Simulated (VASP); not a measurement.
# Na3Ca (Fm-3m) in VASP: a series of runs, part 2 of 2

VASP 6.6.1.

## Step 3: Single point, r2SCAN

This run uses another cell than the first one, of 34.94 Å³/atom.

The input, POSCAR:

```
Na3Ca
1.0
    0.0000000000      4.1190303897      4.1190303897
    4.1190303897      0.0000000000      4.1190303897
    4.1190303897      4.1190303897      0.0000000000
Na Ca
3 1
Direct
    0.2500000000      0.2500000000      0.2500000000
    0.7500000000      0.7500000000      0.7500000000
    0.5000000000      0.5000000000      0.5000000000
    0.0000000000      0.0000000000      0.0000000000
```

The input, INCAR.step1:

```
  PREC = Accurate
  ENCUT = 520
  ISMEAR = 1
  SIGMA = 0.1
  LREAL = False
  LASPH = True
  NELM = 60
  NBANDS = 24
  GGA = PE
  ALGO = Normal
  EDIFF = 1E-4
  LWAVE = True
  LCHARG = False
```

The input, INCAR.step2:

```
  PREC = Accurate
  ENCUT = 520
  EDIFF = 1E-6
  ISMEAR = 1
  SIGMA = 0.1
  LREAL = False
  LASPH = True
  NELM = 60
  ALGO = Normal
  ISIF = 2
  LWAVE = False
  LCHARG = False
  METAGGA = R2SCAN
  LMIXTAU = True
  NBANDS = 24
  ISTART = 1
```

The input, KPOINTS:

```
regular mesh
0
Gamma
  5 5 5
```

Potentials or basis: VASP PAW PBE potentials, release 64 (Na_pv, Ca_sv).

The run is started by

```
cat potpaw_PBE.64/Na_pv/POTCAR potpaw_PBE.64/Ca_sv/POTCAR > POTCAR
cp INCAR.step1 INCAR
mpirun -np 1 vasp_std > vasp.out
cp INCAR.step2 INCAR
mpirun -np 1 vasp_std > vasp.out
```

OUTCAR:

```text
PREC = Accurate
   ENCUT = 520
   EDIFF = 1E-6
   ISMEAR = 1
   LREAL = False
   LASPH = True
   NELM = 60
   ISIF = 2
   METAGGA = R2SCAN
   ISTART = 1

 ion  position               nearest neighbor table
   1  0.250  0.250  0.250-
   2  0.750  0.750  0.750-
   3  0.500  0.500  0.500-
   4  0.000  0.000  0.000-

  LATTYP: Found a face centered cubic cell.
 ALAT       =     8.2380607794

  Lattice vectors:

 A1 = (   0.0000000000,   4.1190303897,   4.1190303897)
 A2 = (   4.1190303897,   0.0000000000,   4.1190303897)
 A3 = (   4.1190303897,   4.1190303897,   0.0000000000)

Analysis of symmetry for initial positions (statically):
=====================================================================
 Subroutine PRICEL returns:
 Original cell was already a primitive cell.

 Routine SETGRP: Setting up the symmetry group for a
 face centered cubic supercell.

 Subroutine GETGRP returns: Found 48 space group operations
 (whereof 48 operations were pure point group operations)
 out of a pool of 48 trial point group operations.

The static configuration has the point symmetry O_h .

Analysis of symmetry for dynamics (positions and initial velocities):
=====================================================================
 Subroutine PRICEL returns:
 Original cell was already a primitive cell.

 Routine SETGRP: Setting up the symmetry group for a
 face centered cubic supercell.

 Subroutine GETGRP returns: Found 48 space group operations
 (whereof 48 operations were pure point group operations)
 out of a pool of 48 trial point group operations.

The dynamic configuration has the point symmetry O_h .

 Subroutine INISYM returns: Found 48 space group operations
 (whereof 48 operations are pure point group operations),
[... 99 lines left out ...]
   EFERMI =   0.00;   METHOD = LEGACY
   ISMEAR =     1;   SIGMA  =   0.10  broadening in eV -4-tet -1-fermi 0-gaus
   EFERMI_NEDOS =   21; number of points for ismear=-14 and -15
   IALGO  =     38    algorithm
   IMIX   =      4    mixing-type and parameters
     AMIX     =   0.40;   BMIX     =  1.00
     AMIX_MAG =   1.60;   BMIX_MAG =  1.00
  volume/ion in A,a.u.               =      34.94       235.80
  Fermi-wavevector in a.u.,A,eV,Ry     =   0.990962  1.872647 13.361003  0.982006
  Thomas-Fermi vector in A             =   2.122670
   LORBIT       =      0    0 simple, 1 ext, 2 COOP (PROOUT), +10 PAW based schemes
   METAGGA = R2SCAN    functional components
   LHFCALC =     F    Hartree Fock is set to
   AEXX    =    0.0000 exact exchange contribution
   IVDW    =     0    specifies the selected vdW correction
   LEPSILON=     F    determine dielectric tensor
   LRPA    =     F    only Hartree local field effects (RPA)
 non-spin polarized calculation
 Methfessel and Paxton  Order N= 1 SIGMA  =   0.10
  energy-cutoff  :      520.00
  volume of cell :      139.77
 maximum number of plane-waves:      3780
 NGX is ok and might be reduce to    48
   NGX = 21   NGY = 21   NGZ = 21

 number of electron      30.9999979 magnetization

 Free energy of the ion-electron system (eV)
  ---------------------------------------------------
  ext. energy  EPLUGINS =         0.00000000
  ---------------------------------------------------
  free energy    TOTEN  =       -17.32778980 eV

  energy without entropy =      -17.32096661  energy(sigma->0) =      -17.32551540

 E-fermi :   1.0915     XC(G=0):  -7.6028

 val. band max:        0.9606987004   @ k =  -0.2000   0.2000   0.0000
 cond. band min:       1.0931653326   @ k =  -0.4000   0.2000   0.0000
 fundamental gap:      0.1324666322
 Fermi energy:         1.0914924923

 k-point     1 :       0.0000    0.0000    0.0000
  band No.  band energies     occupation
      1     -43.4720      2.00000
      2     -24.4919      2.00000
      3     -24.4915      2.00000
      4     -24.4915      2.00000
      5     -24.4901      2.00000
      6     -24.4897      2.00000
[... 259 lines left out ...]
     23       5.5073      0.00000
     24       6.1725      0.00000

------------------------ aborting loop because EDIFF is reached ----------------------------------------

  FORCE on cell =-STRESS in cart. coord.  units (eV):
  Direction    XX          YY          ZZ          XY          YZ          ZX
  --------------------------------------------------------------------------------------
  -------------------------------------------------------------------------------------
  Total        1.1881488      1.1881488      1.1881488      0.0000000      0.0000000      0.0000000
  in kB       13.6196657     13.6196657     13.6196657      0.0000000      0.0000000      0.0000000
  external PRESSURE =      13.6196657 kB  Pullay stress =       0.0000000 kB

 VOLUME and BASIS-vectors are now :
 -----------------------------------------------------------------------------
  energy-cutoff  :      520.00
  volume of cell :      139.77
      direct lattice vectors                 reciprocal lattice vectors
     0.000000000  4.119030390  4.119030390    -0.121387791  0.121387791  0.121387791
     4.119030390  0.000000000  4.119030390     0.121387791 -0.121387791  0.121387791
     4.119030390  4.119030390  0.000000000     0.121387791  0.121387791 -0.121387791

 POSITION                                       TOTAL-FORCE (eV/Angst)
 -----------------------------------------------------------------------------------
      2.05952      2.05952      2.05952         0.000000      0.000000      0.000000
      6.17855      6.17855      6.17855        -0.000000     -0.000000     -0.000000
      4.11903      4.11903      4.11903         0.000000     -0.000000     -0.000000
      0.00000      0.00000      0.00000         0.000000     -0.000000     -0.000000
 -----------------------------------------------------------------------------------
    total drift:                               -0.000000     -0.000000      0.000000

  FREE ENERGIE OF THE ION-ELECTRON SYSTEM (eV)
  ---------------------------------------------------
  free  energy   TOTEN  =       -17.3277897965 eV

  energy  without entropy=      -17.3209666150  energy(sigma->0) =      -17.32551540
```

OUTCAR.step1:

```text
PREC = Accurate
   ENCUT = 520
   ISMEAR = 1
   LREAL = False
   LASPH = True
[... 481 lines left out ...]
      2.05952      2.05952      2.05952         0.000000      0.000000      0.000000
      6.17855      6.17855      6.17855        -0.000000     -0.000000     -0.000000
      4.11903      4.11903      4.11903        -0.000000      0.000000      0.000000
      0.00000      0.00000      0.00000        -0.000000      0.000000      0.000000
 -----------------------------------------------------------------------------------
    total drift:                               -0.000000     -0.000000      0.000000

  FREE ENERGIE OF THE ION-ELECTRON SYSTEM (eV)
  ---------------------------------------------------
  free  energy   TOTEN  =        -5.5222683770 eV

  energy  without entropy=       -5.5160085690  energy(sigma->0) =       -5.52018177
```

OSZICAR.step1:

```text
N       E                     dE             d eps       ncg     rms          rms(c)
DAV:   1     0.290897095340E+03    0.29090E+03   -0.15317E+04   480   0.124E+03
DAV:   2     0.908626097204E+01   -0.28181E+03   -0.27475E+03   504   0.377E+02
DAV:   3    -0.466659123278E+01   -0.13753E+02   -0.13432E+02   672   0.102E+02
DAV:   4    -0.551854190710E+01   -0.85195E+00   -0.84405E+00   768   0.168E+01
DAV:   5    -0.552714765403E+01   -0.86057E-02   -0.85875E-02   656   0.156E+00    0.223E+00
DAV:   6    -0.552402712811E+01    0.31205E-02   -0.11210E-02   616   0.857E-01    0.134E+00
DAV:   7    -0.552247815576E+01    0.15490E-02   -0.14648E-02   520   0.990E-01    0.929E-02
DAV:   8    -0.552225187676E+01    0.22628E-03   -0.24725E-03   864   0.354E-01    0.721E-02
DAV:   9    -0.552226837695E+01   -0.16500E-04   -0.92125E-05   496   0.789E-02
   1 F= -.55222684E+01 E0= -.55201818E+01  d E =-.625981E-02
```

Run time: 2.4 min. Hardware: 1 thread of AMD EPYC 9R45 (Zen 5), shared host; peak memory 0.33 GiB.

What came out:

```
Free energy            : -17.3278 eV
Pressure               : 1.4 GPa
Band gap on the k mesh : zero (an odd number of electrons rules out a gap without spin polarisation)
```

Levels at points of the mesh, in eV from the Fermi level:
| k point | band 11 | band 12 | band 13 | band 14 | band 15 | band 16 | band 17 | band 18 | band 19 | band 20 |
| --- | --- | --- | --- | --- | --- | --- | --- | --- | --- | --- |
| (0.00, 0.00, 0.00) | -24.65 | -24.65 | -24.65 | -3.93 | 1.06 | 1.06 | 1.06 | 1.78 | 1.78 | 2.73 |

Caveat: the PAW data sets were made with another functional, which shifts forces and pressure a little.

## Step 4: Single point, r2SCAN

This run uses another cell than the first one, of 36.46 Å³/atom.

The input, POSCAR:

```
Na3Ca
1.0
    0.0000000000      4.1778816321      4.1778816321
    4.1778816321      0.0000000000      4.1778816321
    4.1778816321      4.1778816321      0.0000000000
Na Ca
3 1
Direct
    0.2500000000      0.2500000000      0.2500000000
    0.7500000000      0.7500000000      0.7500000000
    0.5000000000      0.5000000000      0.5000000000
    0.0000000000      0.0000000000      0.0000000000
```

The input, INCAR.step1:

```
ALGO = Normal ; EDIFF = 1E-4
ENCUT = 520 ; GGA = PE
ISMEAR = 1 ; LASPH = True
LCHARG = False ; LREAL = False
LWAVE = True ; NBANDS = 24
NELM = 60 ; PREC = Accurate
SIGMA = 0.1
```

The input, INCAR.step2:

```
ALGO = Normal ; EDIFF = 1E-6
ENCUT = 520 ; ISIF = 2
ISMEAR = 1 ; ISTART = 1
LASPH = True ; LCHARG = False
LMIXTAU = True ; LREAL = False
LWAVE = False ; METAGGA = R2SCAN
NBANDS = 24 ; NELM = 60
PREC = Accurate ; SIGMA = 0.1
```

The input, KPOINTS:

```
k-points
0
Gamma
  5 5 5
```

The run is started by

```
cat potpaw_PBE.64/Na_pv/POTCAR potpaw_PBE.64/Ca_sv/POTCAR > POTCAR
cp INCAR.step1 INCAR
mpirun -np 1 vasp_std > vasp.out
cp INCAR.step2 INCAR
mpirun -np 1 vasp_std > vasp.out
```

Wall time 2.3 min (1 thread of AMD EPYC 9R45 (Zen 5), shared host); peak memory 0.33 GiB.

The run converged. Its results:

```
Free energy            : -17.3686 eV
Pressure               : 0.8 GPa
Band gap on the k mesh : zero (an odd number of electrons rules out a gap without spin polarisation)
```

Levels at points of the mesh, in eV from the Fermi level:
```
           k point  band 13  band 14  band 15  band 16  band 17  band 18
(0.00, 0.00, 0.00)   -24.72    -3.84     1.06     1.06     1.06     1.77
```

Caveat: the PAW data sets were made with another functional, which shifts forces and pressure a little.

## Step 5: Single point, r2SCAN

This run uses another cell than the first one, of 37.98 Å³/atom.

The input, POSCAR:

```
Na3Ca
1.0
    0.0000000000      4.2351200000      4.2351200000
    4.2351200000      0.0000000000      4.2351200000
    4.2351200000      4.2351200000      0.0000000000
Na Ca
3 1
Direct
    0.2500000000      0.2500000000      0.2500000000
    0.7500000000      0.7500000000      0.7500000000
    0.5000000000      0.5000000000      0.5000000000
    0.0000000000      0.0000000000      0.0000000000
```

The input, INCAR.step1:

```
PREC = Accurate
ENCUT = 520
ISMEAR = 1
SIGMA = 0.1
LREAL = F
LASPH = T
NELM = 100
NBANDS = 24
GGA = PE
ALGO = Normal
EDIFF = 1E-4
LWAVE = T
LCHARG = F
```

The input, INCAR.step2:

```
PREC = Accurate
ENCUT = 520
EDIFF = 1E-6
ISMEAR = 1
SIGMA = 0.1
LREAL = F
LASPH = T
NELM = 100
ALGO = Normal
ISIF = 2
LWAVE = F
LCHARG = F
METAGGA = R2SCAN
LMIXTAU = T
NBANDS = 24
ISTART = 1
```

The input, KPOINTS:

```
regular mesh
0
Gamma
  5 5 5
```

Potentials or basis: VASP PAW PBE potentials, release 64 (Na_pv, Ca_sv).

The run is started by

```
cat potpaw_PBE.64/Na_pv/POTCAR potpaw_PBE.64/Ca_sv/POTCAR > POTCAR
cp INCAR.step1 INCAR
mpirun -np 1 vasp_std > vasp.out
cp INCAR.step2 INCAR
mpirun -np 1 vasp_std > vasp.out
```

OUTCAR:

```text
PREC = Accurate
   ENCUT = 520
   EDIFF = 1E-6
   ISMEAR = 1
   LREAL = F
   LASPH = T
   NELM = 100
   ISIF = 2
   METAGGA = R2SCAN
   ISTART = 1

 ion  position               nearest neighbor table
   1  0.250  0.250  0.250-
   2  0.750  0.750  0.750-
   3  0.500  0.500  0.500-
   4  0.000  0.000  0.000-

  LATTYP: Found a face centered cubic cell.
[... 450 lines left out ...]

  FORCE on cell =-STRESS in cart. coord.  units (eV):
  Direction    XX          YY          ZZ          XY          YZ          ZX
  --------------------------------------------------------------------------------------
  -------------------------------------------------------------------------------------
  Total        0.2051635      0.2051635      0.2051635      0.0000000     -0.0000000      0.0000000
  in kB        2.1636326      2.1636326      2.1636326      0.0000000     -0.0000000      0.0000000
  external PRESSURE =       2.1636326 kB  Pullay stress =       0.0000000 kB

 VOLUME and BASIS-vectors are now :
 -----------------------------------------------------------------------------
  energy-cutoff  :      520.00
  volume of cell :      151.92
      direct lattice vectors                 reciprocal lattice vectors
     0.000000000  4.235120000  4.235120000    -0.118060409  0.118060409  0.118060409
     4.235120000  0.000000000  4.235120000     0.118060409 -0.118060409  0.118060409
     4.235120000  4.235120000  0.000000000     0.118060409  0.118060409 -0.118060409

 POSITION                                       TOTAL-FORCE (eV/Angst)
 -----------------------------------------------------------------------------------
      2.11756      2.11756      2.11756        -0.000000     -0.000000     -0.000000
      6.35268      6.35268      6.35268         0.000000      0.000000      0.000000
      4.23512      4.23512      4.23512        -0.000000      0.000000      0.000000
      0.00000      0.00000      0.00000        -0.000000      0.000000      0.000000
 -----------------------------------------------------------------------------------
    total drift:                               -0.000000     -0.000000      0.000000

  FREE ENERGIE OF THE ION-ELECTRON SYSTEM (eV)
  ---------------------------------------------------
  free  energy   TOTEN  =       -17.3872232332 eV

  energy  without entropy=      -17.3804521266  energy(sigma->0) =      -17.38496620
```

OSZICAR.step1:

```text
N       E                     dE             d eps       ncg     rms          rms(c)
DAV:   1     0.281920256575E+03    0.28192E+03   -0.15356E+04   480   0.123E+03
DAV:   2     0.825008723616E+01   -0.27367E+03   -0.26808E+03   512   0.369E+02
DAV:   3    -0.472352403844E+01   -0.12974E+02   -0.12752E+02   656   0.998E+01
DAV:   4    -0.555974667638E+01   -0.83622E+00   -0.83138E+00   808   0.166E+01
DAV:   5    -0.556742113263E+01   -0.76745E-02   -0.76733E-02   640   0.156E+00    0.225E+00
DAV:   6    -0.556748039861E+01   -0.59266E-04   -0.10481E-02   640   0.851E-01    0.135E+00
DAV:   7    -0.556685178011E+01    0.62862E-03   -0.13530E-02   568   0.110E+00    0.906E-02
DAV:   8    -0.556677114708E+01    0.80633E-04   -0.29224E-03   832   0.374E-01    0.765E-02
DAV:   9    -0.556678389357E+01   -0.12746E-04   -0.11541E-04   520   0.642E-02
   1 F= -.55667839E+01 E0= -.55646463E+01  d E =-.641290E-02
```

Run time: 2.1 min. Hardware: 1 thread of AMD EPYC 9R45 (Zen 5), shared host; peak memory 0.34 GiB.

Results:

* Free energy: -17.3872 eV
* Pressure: 0.2 GPa
* Band gap on the k mesh: zero (an odd number of electrons rules out a gap without spin polarisation)

Levels at points of the mesh, in eV from the Fermi level:
| k point | band 11 | band 12 | band 13 | band 14 | band 15 | band 16 | band 17 | band 18 | band 19 | band 20 |
| --- | --- | --- | --- | --- | --- | --- | --- | --- | --- | --- |
| (0.00, 0.00, 0.00) | -24.79 | -24.79 | -24.79 | -3.75 | 1.06 | 1.06 | 1.06 | 1.75 | 1.75 | 2.58 |

Caveat: the PAW data sets were made with another functional, which shifts forces and pressure a little.

## Step 6: Summary

| cell | gap on the mesh (eV) | pressure (GPa) |
| --- | --- | --- |
| a = 5.740 Å, angles 60.0°, 4 atoms | none | 2.1 |
| a = 5.825 Å, angles 60.0°, 4 atoms | none | 1.4 |
| a = 5.908 Å, angles 60.0°, 4 atoms | none | 0.8 |
| a = 5.989 Å, angles 60.0°, 4 atoms | none | 0.2 |

Alike in all rows: task single point; level r2SCAN; potentials or basis VASP PAW PBE potentials, release 64 (Na_pv, Ca_sv); no spin polarisation; k mesh 5 × 5 × 5; cutoff (eV) 520; smearing methfessel-paxton 0.1 eV.

Caveats: the PAW data sets were made with another functional, which shifts forces and pressure a little.

Total energies depend on the potentials used, so only differences within one code and one set of settings carry meaning.
